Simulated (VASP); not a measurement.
# TlPd3 (I4/mmm) in VASP: notebook

Runs on TlPd3. Level: PBEsol. Tasks: relaxation of shape and atoms at fixed volume.

Program: VASP 6.6.1. These are calculated values, not measurements. Logs are shortened: lines on timing, memory, paths and dates and some standing lists are left out, and cuts for length are marked.

## 1. The cell of the first run

The structure is tetragonal, space group I4/mmm (No. 139). The conventional cell has a = 4.171 Å, b = 4.171 Å, c = 7.625 Å, α = 90.00°, β = 90.00°, γ = 90.00°. Within 3.9 Å of Tl (site symmetry 4/mmm) lie 14 Pd at 2.83 to 3.81 Å. Pd (site symmetry -4m2) has 4 Tl at 2.83 Å and 10 Pd at 2.83 to 3.81 Å within 3.9 Å. Within 3.9 Å of Pd (site symmetry 4/mmm) lie 8 Pd at 2.83 Å and 6 Tl at 2.95 to 3.81 Å.

## 2. Relaxation of shape and atoms at fixed volume, PBEsol (16.58 Å³/atom)

Contents of INCAR:

```
SYSTEM = TlPd3
  PREC = Accurate
  ENCUT = 500
  EDIFF = 1E-7
  ISMEAR = 0
  SIGMA = 0.1
  LREAL = .FALSE.
  LASPH = .TRUE.
  NELM = 120
  ALGO = Normal
  ISIF = 4
  LWAVE = .FALSE.
  LCHARG = .FALSE.
  GGA = PS
  IBRION = 2
  NSW = 50
  EDIFFG = -0.01
  GGA_COMPAT = .FALSE.
  NELMIN = 4
```

Contents of KPOINTS:

```
Automatic mesh
0
G
  14 14 14
  0 0 0
```

Contents of POSCAR:

```
TlPd3
1.0
   -2.0854191461      2.0854191461      3.8122500149
    2.0854191461     -2.0854191461      3.8122500149
    2.0854191461      2.0854191461     -3.8122500149
Tl Pd
1 3
Direct
    0.0000000000      0.0000000000      0.0000000000
    0.7500000000      0.2500000000      0.5000000000
    0.2500000000      0.7500000000      0.5000000000
    0.5000000000      0.5000000000      0.0000000000
```

Potentials or basis: VASP PAW PBE potentials, release 64 (Tl_d, Pd).

The run is started by

```sh
$ cat potpaw_PBE.64/Tl_d/POTCAR potpaw_PBE.64/Pd/POTCAR > POTCAR
$ mpirun -np 1 vasp_std > vasp.out
```

OUTCAR:

```text
SYSTEM = TlPd3
   PREC = Accurate
   ENCUT = 500
   EDIFF = 1E-7
   ISMEAR = 0
   LREAL = .FALSE.
   LASPH = .TRUE.
   NELM = 120
   ISIF = 4
   GGA = PS
   IBRION = 2
   NSW = 50
   EDIFFG = -0.01
   NELMIN = 4

 ion  position               nearest neighbor table
   1  0.000  0.000  0.000-   2 2.83   3 2.83   2 2.83   3 2.83   2 2.83   3 2.83   2 2.83   3 2.83
                             4 2.95   4 2.95   4 2.95   4 2.95
   2  0.750  0.250  0.500-   1 2.83   4 2.83   1 2.83   4 2.83   4 2.83   1 2.83   4 2.83   1 2.83
                             3 2.95   3 2.95   3 2.95   3 2.95
   3  0.250  0.750  0.500-   1 2.83   4 2.83   1 2.83   4 2.83   1 2.83   4 2.83   1 2.83   4 2.83
                             2 2.95   2 2.95   2 2.95   2 2.95
   4  0.500  0.500  0.000-   2 2.83   3 2.83   2 2.83   3 2.83   3 2.83   2 2.83   3 2.83   2 2.83
                             1 2.95   1 2.95   1 2.95   1 2.95

  LATTYP: Found a body centered tetragonal cell.
 ALAT       =     4.1708382922
 C/A-ratio  =     1.8280497818

  Lattice vectors:

 A1 = (  -2.0854191461,   2.0854191461,   3.8122500149)
 A2 = (   2.0854191461,  -2.0854191461,   3.8122500149)
 A3 = (   2.0854191461,   2.0854191461,  -3.8122500149)

Analysis of symmetry for initial positions (statically):
=====================================================================
 Subroutine PRICEL returns:
 Original cell was already a primitive cell.

 Routine SETGRP: Setting up the symmetry group for a
 body centered tetragonal supercell.

 Subroutine GETGRP returns: Found 16 space group operations
 (whereof 16 operations were pure point group operations)
 out of a pool of 16 trial point group operations.

The static configuration has the point symmetry D_4h.

Analysis of symmetry for dynamics (positions and initial velocities):
=====================================================================
 Subroutine PRICEL returns:
 Original cell was already a primitive cell.

 Routine SETGRP: Setting up the symmetry group for a
 body centered tetragonal supercell.

 Subroutine GETGRP returns: Found 16 space group operations
 (whereof 16 operations were pure point group operations)
 out of a pool of 16 trial point group operations.

The dynamic configuration has the point symmetry D_4h.

 Subroutine INISYM returns: Found 16 space group operations
 (whereof 16 operations are pure point group operations),
 and found     1 'primitive' translations

----------------------------------------------------------------------------------------

                                     Primitive cell

  volume of cell :      66.3175

  direct lattice vectors                    reciprocal lattice vectors
    -2.085419146  2.085419146  3.812250015     0.000000000  0.239759955  0.131156141
     2.085419146 -2.085419146  3.812250015     0.239759955  0.000000000  0.131156141
     2.085419146  2.085419146 -3.812250015     0.239759955  0.239759955  0.000000000

  length of vectors
     4.819875123  4.819875123  4.819875123     0.273288802  0.273288802  0.339071780

  position of ions in fractional coordinates (direct lattice)
     0.000000000  0.000000000  0.000000000
     0.750000000  0.250000000  0.500000000
     0.250000000  0.750000000  0.500000000
     0.500000000  0.500000000  0.000000000

  ion indices of the primitive-cell ions
   primitive index   ion index
                 1           1
                 2           2
                 3           3
                 4           4

----------------------------------------------------------------------------------------

 KPOINTS: Automatic mesh

Automatic generation of k-mesh.
 Grid dimensions read from file:
 generate k-points for:   14   14   14

 Generating k-lattice:

  Cartesian coordinates                     Fractional coordinates (reciprocal lattice)
     0.000000000  0.017125711  0.009368296     0.071428571  0.000000000 -0.000000000
     0.017125711  0.000000000  0.009368296     0.000000000  0.071428571 -0.000000000
     0.017125711  0.017125711  0.000000000     0.000000000  0.000000000  0.071428571

  Length of vectors
     0.019520629  0.019520629  0.024219413

  Shift w.r.t. Gamma in fractional coordinates (k-lattice)
     0.000000000  0.000000000  0.000000000

 Subroutine IBZKPT returns following result:
 ===========================================

 Found    244 irreducible k-points:

 Following reciprocal coordinates:
            Coordinates               Weight
  0.000000  0.000000  0.000000      1.000000
  0.071429  0.000000  0.000000      8.000000
  0.142857 -0.000000  0.000000      8.000000
  0.214286 -0.000000  0.000000      8.000000
  0.285714 -0.000000  0.000000      8.000000
  0.357143 -0.000000  0.000000      8.000000
[... 16 lines left out ...]
  0.214286  0.142857  0.000000     16.000000
  0.285714  0.142857  0.000000     16.000000
 [... further k-points ...]
   k-points           NKPTS =    244   k-points in BZ     NKDIM =    244   number of bands    NBANDS=     25
   number of dos      NEDOS =    301   number of ions     NIONS =      4
   total plane-waves  NPLWV =  46656
   dimension x,y,z NGX =    36 NGY =   36 NGZ =   36
   dimension x,y,z NGXF=    72 NGYF=   72 NGZF=   72
   ions per type =               1   3
   NGX,Y,Z   is equivalent  to a cutoff of  12.42, 12.42, 12.42 a.u.
   NGXF,Y,Z  is equivalent  to a cutoff of  24.83, 24.83, 24.83 a.u.
 SYSTEM =  TlPd3
   PREC   = accura    normal or accurate (medium, high low for compatibility)
   ISTART =      0    job   : 0-new  1-cont  2-samecut
   ICHARG =      2    charge: 1-file 2-atom 10-const
   ISPIN  =      1    spin polarized calculation?
   LNONCOLLINEAR =      F non collinear calculations
   LSORBIT =      F    spin-orbit coupling
   LASPH  =      T    aspherical Exc in radial PAW
   ENCUT  =  500.0 eV  36.75 Ry    6.06 a.u.   8.79  8.79  8.79*2*pi/ulx,y,z
   NELM   =    120;   NELMIN=  4; NELMDL= -5     # of ELM steps
   EDIFF  = 0.1E-06   stopping-criterion for ELM
   LREAL  =      F    real-space projection
   EDIFFG = -.1E-01   stopping-criterion for IOM
   NSW    =     50    number of steps for IOM
   IBRION =      2    ionic relax: 0-MD 1-quasi-New 2-CG
   NFREE  =      1    steps in history (QN), initial steepest desc. (CG)
   ISIF   =      4    stress and relaxation
   ISYM   =      2    0-nonsym 1-usesym 2-fastsym
   POTIM  = 0.5000    time-step for ionic-motion
   TEBEG  =    0.0;   TEEND  =   0.0 temperature during run
   PSTRESS=    0.0 pullay stress
   NELECT =      43.0000    total number of electrons
   NUPDOWN=      -1.0000    fix difference up-down
   EMIN   =  10.00;   EMAX   =-10.00  energy-range for DOS
   EFERMI =   0.00;   METHOD = LEGACY
   ISMEAR =     0;   SIGMA  =   0.10  broadening in eV -4-tet -1-fermi 0-gaus
   EFERMI_NEDOS =   21; number of points for ismear=-14 and -15
   IALGO  =     38    algorithm
   IMIX   =      4    mixing-type and parameters
     AMIX     =   0.40;   BMIX     =  1.00
     AMIX_MAG =   1.60;   BMIX_MAG =  1.00
  volume/ion in A,a.u.               =      16.58       111.88
  Fermi-wavevector in a.u.,A,eV,Ry     =   1.416951  2.677650 27.317115  2.007751
  Thomas-Fermi vector in A             =   2.538232
   LORBIT       =      0    0 simple, 1 ext, 2 COOP (PROOUT), +10 PAW based schemes
   GGA     = PS    functional components
   LHFCALC =     F    Hartree Fock is set to
   AEXX    =    0.0000 exact exchange contribution
   IVDW    =     0    specifies the selected vdW correction
   LEPSILON=     F    determine dielectric tensor
   LRPA    =     F    only Hartree local field effects (RPA)
 conjugate gradient relaxation of ions
 non-spin polarized calculation
 Gauss-broadening in eV      SIGMA  =   0.10
  energy-cutoff  :      500.00
  volume of cell :       66.32
 maximum number of plane-waves:      1700
   NGX = 17   NGY = 17   NGZ = 17

 number of electron      43.0000004 magnetization

 Free energy of the ion-electron system (eV)
  ---------------------------------------------------
  ext. energy  EPLUGINS =         0.00000000
  ---------------------------------------------------
  free energy    TOTEN  =       -21.39347211 eV

  energy without entropy =      -21.38534431  energy(sigma->0) =      -21.38940821

 E-fermi :   9.3229     XC(G=0): -12.8359

 val. band max:        9.3222218862   @ k =   0.5000   0.4286   0.0000
 cond. band min:       9.3273948236   @ k =  -0.2143   0.3571   0.2143
 fundamental gap:      0.0051729374
 Fermi energy:         9.3228526358

 k-point     1 :       0.0000    0.0000    0.0000
  band No.  band energies     occupation
      1      -1.9655      2.00000
      2      -1.9318      2.00000
      3      -1.9174      2.00000
      4      -1.9140      2.00000
      5      -1.9140      2.00000
      6       0.0326      2.00000
[... 17 lines left out ...]
     24      14.9670      0.00000
     25      14.9670      0.00000

 k-point     2 :       0.0714    0.0000    0.0000
  band No.  band energies     occupation
      1      -1.9617      2.00000
      2      -1.9259      2.00000
      3      -1.9159      2.00000
      4      -1.9148      2.00000
      5      -1.9138      2.00000
      6       0.0932      2.00000
[... 17 lines left out ...]
     24      14.7911      0.00000
     25      14.8998      0.00000

 k-point     3 :       0.1429   -0.0000    0.0000
  band No.  band energies     occupation
      1      -1.9549      2.00000
      2      -1.9208      2.00000
      3      -1.9166      2.00000
      4      -1.9061      2.00000
      5      -1.9040      2.00000
      6       0.2724      2.00000
[... 552 lines left out ...]
 k-point    23 :       0.2143    0.1429    0.0000
  band No.  band energies     occupation
      1      -1.9588      2.00000
      2      -1.9261      2.00000
      3      -1.9136      2.00000
      4      -1.8963      2.00000
      5      -1.8574      2.00000
      6       0.9077      2.00000
[... 17 lines left out ...]
     24      12.4889      0.00000
     25      14.1410      0.00000

 k-point    24 :       0.2857    0.1429    0.0000
  band No.  band energies     occupation
      1      -1.9633      2.00000
      2      -1.9326      2.00000
      3      -1.9064      2.00000
      4      -1.8829      2.00000
      5      -1.8299      2.00000
      6       1.2715      2.00000
[... 17 lines left out ...]
     24      12.5591      0.00000
     25      13.8903      0.00000

 [... further k-points ...]

------------------------ aborting loop because EDIFF is reached ----------------------------------------

  FORCE on cell =-STRESS in cart. coord.  units (eV):
  Direction    XX          YY          ZZ          XY          YZ          ZX
  --------------------------------------------------------------------------------------
  -------------------------------------------------------------------------------------
  Total       -1.8388507     -1.8388507     -1.8812197      0.0000000      0.0000000      0.0000000
  in kB      -44.4251579    -44.4251579    -45.4487593      0.0000000      0.0000000      0.0000000
  external PRESSURE =     -44.7663583 kB  Pullay stress =       0.0000000 kB

 VOLUME and BASIS-vectors are now :
 -----------------------------------------------------------------------------
  energy-cutoff  :      500.00
  volume of cell :       66.32
      direct lattice vectors                 reciprocal lattice vectors
    -2.085419146  2.085419146  3.812250015     0.000000000  0.239759955  0.131156141
     2.085419146 -2.085419146  3.812250015     0.239759955  0.000000000  0.131156141
     2.085419146  2.085419146 -3.812250015     0.239759955  0.239759955  0.000000000

 POSITION                                       TOTAL-FORCE (eV/Angst)
 -----------------------------------------------------------------------------------
      0.00000      0.00000      0.00000         0.000000      0.000000      0.000000
     -0.00000      2.08542      1.90613        -0.000000     -0.000000     -0.000000
      2.08542     -0.00000      1.90613         0.000000      0.000000     -0.000000
      0.00000      0.00000      3.81225         0.000000      0.000000      0.000000
 -----------------------------------------------------------------------------------
    total drift:                               -0.000000      0.000000      0.000000

  FREE ENERGIE OF THE ION-ELECTRON SYSTEM (eV)
  ---------------------------------------------------
  free  energy   TOTEN  =       -21.3934721116 eV

  energy  without entropy=      -21.3853443064  energy(sigma->0) =      -21.38940821

 reached required accuracy - stopping structural energy minimisation
```

Run time: 2.2 min. Hardware: 1 thread of Intel Xeon 6975P-C (Granite Rapids), shared host; peak memory 0.47 GiB.

What came out:

```yaml
Free_energy: -21.3935 eV
Pressure_after_relaxing: -4.5 GPa
Band_gap_on_the_k_mesh: zero (an odd number of electrons rules out a gap without spin polarisation)
```

Final structure:
```xyz
4
Lattice="-2.0854 2.0854 3.8123 2.0854 -2.0854 3.8123 2.0854 2.0854 -3.8123" Properties=species:S:1:pos:R:3 pbc="T T T"
Tl    0.0000    0.0000    0.0000
Pd    0.0000    2.0854    1.9061
Pd    2.0854    0.0000    1.9061
Pd    0.0000    0.0000    3.8123
```

Caveat: the PAW data sets were made with another functional, which shifts forces and pressure a little; spin-orbit coupling is left out, which moves the levels of the heavy elements.

## 3. Relaxation of shape and atoms at fixed volume, PBEsol (17.06 Å³/atom)

This run uses another cell than the first one, of 17.06 Å³/atom.

Contents of INCAR:

```
ALGO = Normal
EDIFF = 1E-7
EDIFFG = -0.01
ENCUT = 500
GGA = PS
GGA_COMPAT = False
IBRION = 2
ISIF = 4
ISMEAR = 0
LASPH = True
LCHARG = False
LREAL = False
LWAVE = False
NELM = 120
NELMIN = 4
NSW = 50
PREC = Accurate
SIGMA = 0.1
```

Contents of KPOINTS:

```
k-points
0
Gamma
  14 14 14
```

Contents of POSCAR:

```
TlPd3
1.0
   -2.1054724835      2.1054724835      3.8489085139
    2.1054724835     -2.1054724835      3.8489085139
    2.1054724835      2.1054724835     -3.8489085139
Tl Pd
1 3
Direct
    0.0000000000      0.0000000000      0.0000000000
    0.7500000000      0.2500000000      0.5000000000
    0.2500000000      0.7500000000      0.5000000000
    0.5000000000      0.5000000000      0.0000000000
```

Potentials or basis: VASP PAW PBE potentials, release 64 (Tl_d, Pd).

The run is started by

```sh
$ cat potpaw_PBE.64/Tl_d/POTCAR potpaw_PBE.64/Pd/POTCAR > POTCAR
$ mpirun -np 1 vasp_std > vasp.out
```

Run time: 20 min. Hardware: 1 thread of Oxide Virtual Turin-like, shared host; peak memory 0.45 GiB.

The run converged. Its results:

| Item | Value |
| --- | --- |
| Free energy | -21.3175 eV |
| Energy gained by relaxing | 0.0 meV/atom |
| Ionic steps | 3 |
| Pressure after relaxing | -8.2 GPa |
| Band gap on the k mesh | zero (an odd number of electrons rules out a gap without spin polarisation) |

The path:
| step | energy change (eV) | largest force (eV/Å) | pressure (GPa) | volume (Å³) |
| --- | --- | --- | --- | --- |
| 1 | 0.0000 | 0.0000 | -8.17 | 68.25 |
| 2 | 0.0000 | 0.0000 | -8.17 | 68.25 |
| 3 | -0.0001 | 0.0000 | -8.17 | 68.25 |

Final structure:
```
CELL_PARAMETERS angstrom
-2.10801 2.10801 3.83965
2.10801 -2.10801 3.83965
2.10801 2.10801 -3.83965
ATOMIC_POSITIONS crystal
Tl 0.00000 0.00000 0.00000
Pd 0.75000 0.25000 0.50000
Pd 0.25000 0.75000 0.50000
Pd 0.50000 0.50000 0.00000
```

Levels at points of the mesh, in eV from the Fermi level:
```csv
k point,band 19,band 20,band 21,band 22,band 23,band 24
"(0.00, 0.00, 0.00)",-0.73,-0.73,-0.26,2.40,3.23,5.53
"(0.50, 0.00, 0.00)",-1.34,-1.28,-0.48,-0.17,2.61,3.64
"(0.50, 0.50, 0.00)",-0.81,-0.65,-0.53,-0.53,-0.26,0.84
"(0.50, 0.50, 0.50)",-0.46,-0.29,-0.29,-0.27,0.77,0.77
```

Caveat: the PAW data sets were made with another functional, which shifts forces and pressure a little; spin-orbit coupling is left out, which moves the levels of the heavy elements.
